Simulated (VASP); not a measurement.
# K2MgS2 (I4/mmm) in VASP: a series of runs, part 2 of 2

VASP 6.6.1.

### 3 Relaxation of cell and atoms, RPBE

This run uses another cell than the first one, of 28.88 Å³/atom.

Contents of INCAR:

```
PREC = Accurate
ENCUT = 600
EDIFF = 1E-6
ISMEAR = -1
SIGMA = 0.05
LREAL = F
LASPH = T
NELM = 100
ALGO = Normal
ISIF = 3
LWAVE = F
LCHARG = F
GGA = RP
IBRION = 2
NSW = 70
EDIFFG = -0.02
```

Contents of KPOINTS:

```
regular mesh
0
Gamma
  7 7 7
```

Contents of POSCAR:

```
K2MgS2
1.0
   -2.2316601200      2.2316601200      7.2482658600
    2.2316601200     -2.2316601200      7.2482658600
    2.2316601200      2.2316601200     -7.2482658600
K S Mg
2 2 1
Direct
    0.3426000000      0.3426000000      0.0000000000
    0.6574000000      0.6574000000      0.0000000000
    0.1314000000      0.1314000000      0.0000000000
    0.8686000000      0.8686000000      0.0000000000
    0.0000000000      0.0000000000      0.0000000000
```

Potentials or basis: VASP PAW PBE potentials, release 64 (K_sv, S, Mg).

The run is started by

```bash
$ cat potpaw_PBE.64/K_sv/POTCAR potpaw_PBE.64/S/POTCAR potpaw_PBE.64/Mg/POTCAR > POTCAR
$ mpirun -np 1 vasp_std > vasp.out
```

OUTCAR:

```text
PREC = Accurate
   ENCUT = 600
   EDIFF = 1E-6
   ISMEAR = -1
   LREAL = F
   LASPH = T
   NELM = 100
   ISIF = 3
   GGA = RP
   IBRION = 2
   NSW = 70
   EDIFFG = -0.02

 ion  position               nearest neighbor table
   1  0.343  0.343  0.000-   3 3.06   4 3.18   4 3.18   4 3.18   4 3.18
   2  0.657  0.657  0.000-   4 3.06   3 3.18   3 3.18   3 3.18   3 3.18
   3  0.131  0.131  0.000-   5 1.90   1 3.06   2 3.18   2 3.18   2 3.18   2 3.18
   4  0.869  0.869  0.000-   5 1.90   2 3.06   1 3.18   1 3.18   1 3.18   1 3.18
   5  0.000  0.000  0.000-   3 1.90   4 1.90

  LATTYP: Found a body centered tetragonal cell.
 ALAT       =     4.4633202400
 C/A-ratio  =     3.2479255219

  Lattice vectors:

 A1 = (  -2.2316601200,   2.2316601200,   7.2482658600)
 A2 = (   2.2316601200,  -2.2316601200,   7.2482658600)
 A3 = (   2.2316601200,   2.2316601200,  -7.2482658600)
[... 854 lines left out ...]

  energy  without entropy=      -15.7431478651  energy(sigma->0) =      -15.74314797

[... ionic steps 4 to 19 ...]

--------------------------------------- Ionic step       20  -------------------------------------------

 number of electron      32.0000000 magnetization

------------------------ aborting loop because EDIFF is reached ----------------------------------------
[... 73 lines left out ...]
--------------------------------------- Ionic step       22  -------------------------------------------

 number of electron      31.9999998 magnetization

 Free energy of the ion-electron system (eV)
  ---------------------------------------------------
  ext. energy  EPLUGINS =         0.00000000
  ---------------------------------------------------
  free energy    TOTEN  =       -16.10022966 eV

  energy without entropy =      -16.10022966  energy(sigma->0) =      -16.10022966

 E-fermi :   0.3183     XC(G=0):  -6.4750

 val. band max:       -0.6577696425   @ k =  -0.4286  -0.4286   0.4286
 cond. band min:       1.1234482843   @ k =   0.0000   0.0000   0.0000
 fundamental gap:      1.7812179268
 Fermi energy:         0.3183134639

 k-point     1 :       0.0000    0.0000    0.0000
  band No.  band energies     occupation
      1     -29.8863      2.00000
      2     -29.8789      2.00000
      3     -13.4309      2.00000
      4     -13.3929      2.00000
      5     -13.3014      2.00000
      6     -13.3014      2.00000
[... 575 lines left out ...]
  FREE ENERGIE OF THE ION-ELECTRON SYSTEM (eV)
  ---------------------------------------------------
  free  energy   TOTEN  =       -16.1002296616 eV

  energy  without entropy=      -16.1002296600  energy(sigma->0) =      -16.10022966

 reached required accuracy - stopping structural energy minimisation
```

CONTCAR:

```text
K2MgS2
   1.00000000000000
    -2.3628392119900945    2.3628392119900945    8.4042133333651208
     2.3628392119900945   -2.3628392119900945    8.4042133333651208
     2.3628392119900945    2.3628392119900945   -8.4042133333651208
  K               S               Mg
     2     2     1
Direct
     0.3327656816396918    0.3327656816396918    1.0000000000000000
     0.6672343183603083    0.6672343183603083    0.0000000000000000
     0.1350947352293396    0.1350947352293396    0.0000000000000000
     0.8649052647706607    0.8649052647706607    0.0000000000000000
     0.0000000000000000    0.0000000000000000    0.0000000000000000

  0.00000000E+00  0.00000000E+00  0.00000000E+00
  0.00000000E+00  0.00000000E+00  0.00000000E+00
  0.00000000E+00  0.00000000E+00  0.00000000E+00
  0.00000000E+00  0.00000000E+00  0.00000000E+00
  0.00000000E+00  0.00000000E+00  0.00000000E+00
```

It took 41 min on 1 thread of Intel Xeon 6975P-C (Granite Rapids), shared host; peak memory 0.74 GiB.

Results:

```yaml
Free_energy: -16.1002 eV
Relaxed_volume: 37.54 Å³/atom
Relaxed_cell: a = 9.044 Å, b = 9.044 Å, c = 9.044 Å, α = 149.71°, β = 149.71°, γ = 43.37°
Space_group_after_relaxing_to_0.1_Å: I4/mmm (No. 139)
Energy_gained_by_relaxing: 541.1 meV/atom
Ionic_steps: 22
Pressure_after_relaxing: 0.0 GPa
Largest_force_after_relaxing: 0.011 eV/Å
Band_gap_on_the_k_mesh: 1.78 eV (least direct gap 1.82 eV)
```

Forces in eV/Å, atoms in the order of the input:
```
K    0.000  0.000 -0.009
K    0.000  0.000  0.009
S    0.000  0.000 -0.011
S    0.000  0.000  0.011
Mg   0.000  0.000  0.000
```

Step by step:
| step | energy change (eV) | largest force (eV/Å) | pressure (GPa) | volume (Å³) |
| --- | --- | --- | --- | --- |
| 1 | 0.0000 | 7.7381 | 14.94 | 144.39 |
| 2 | 0.0188 | 2.1495 | -2.33 | 203.59 |
| 3 | -2.3483 | 1.3784 | 0.66 | 166.56 |
| 4 | -2.4039 | 1.0927 | 1.25 | 164.33 |
| 5 | -2.4324 | 0.5898 | 2.23 | 161.16 |
| 6 | -2.4325 | 0.6501 | 2.12 | 161.50 |
| 7 | -2.5663 | 0.5449 | 1.02 | 170.93 |
| 8 | -2.6480 | 0.4095 | -0.11 | 185.04 |
| 9 | -2.6517 | 0.3810 | -0.32 | 188.40 |
| 10 | -2.6634 | 0.1727 | 0.19 | 187.00 |
| 11 | -2.6636 | 0.1759 | 0.12 | 187.17 |
| 12 | -2.6767 | 0.1553 | 0.10 | 187.27 |
| 13 | -2.6992 | 0.0871 | 0.05 | 187.50 |
| 14 | -2.7009 | 0.0927 | 0.04 | 187.56 |
| 15 | -2.7014 | 0.0625 | -0.15 | 188.03 |
| 16 | -2.7017 | 0.0590 | -0.08 | 187.85 |
| 17 | -2.7028 | 0.0544 | -0.06 | 187.55 |
| 18 | -2.7047 | 0.0341 | 0.02 | 186.66 |
| 19 | -2.7047 | 0.0291 | 0.03 | 186.46 |
| 20 | -2.7050 | 0.0231 | 0.02 | 186.79 |
| 21 | -2.7053 | 0.0151 | 0.01 | 187.42 |
| 22 | -2.7054 | 0.0109 | -0.04 | 187.68 |

Final structure:
```
K S Mg
1.0
    -2.36284    2.36284    8.40421
     2.36284   -2.36284    8.40421
     2.36284    2.36284   -8.40421
K S Mg
2 2 1
Direct
  0.33277 0.33277 0.00000
  0.66723 0.66723 0.00000
  0.13509 0.13509 0.00000
  0.86491 0.86491 0.00000
  0.00000 0.00000 0.00000
```

Caveat: the volume moved by over 15 % at a fixed basis, so the end points are rough; the PAW data sets were made with another functional, which shifts forces and pressure a little. A k mesh can miss the band edges.
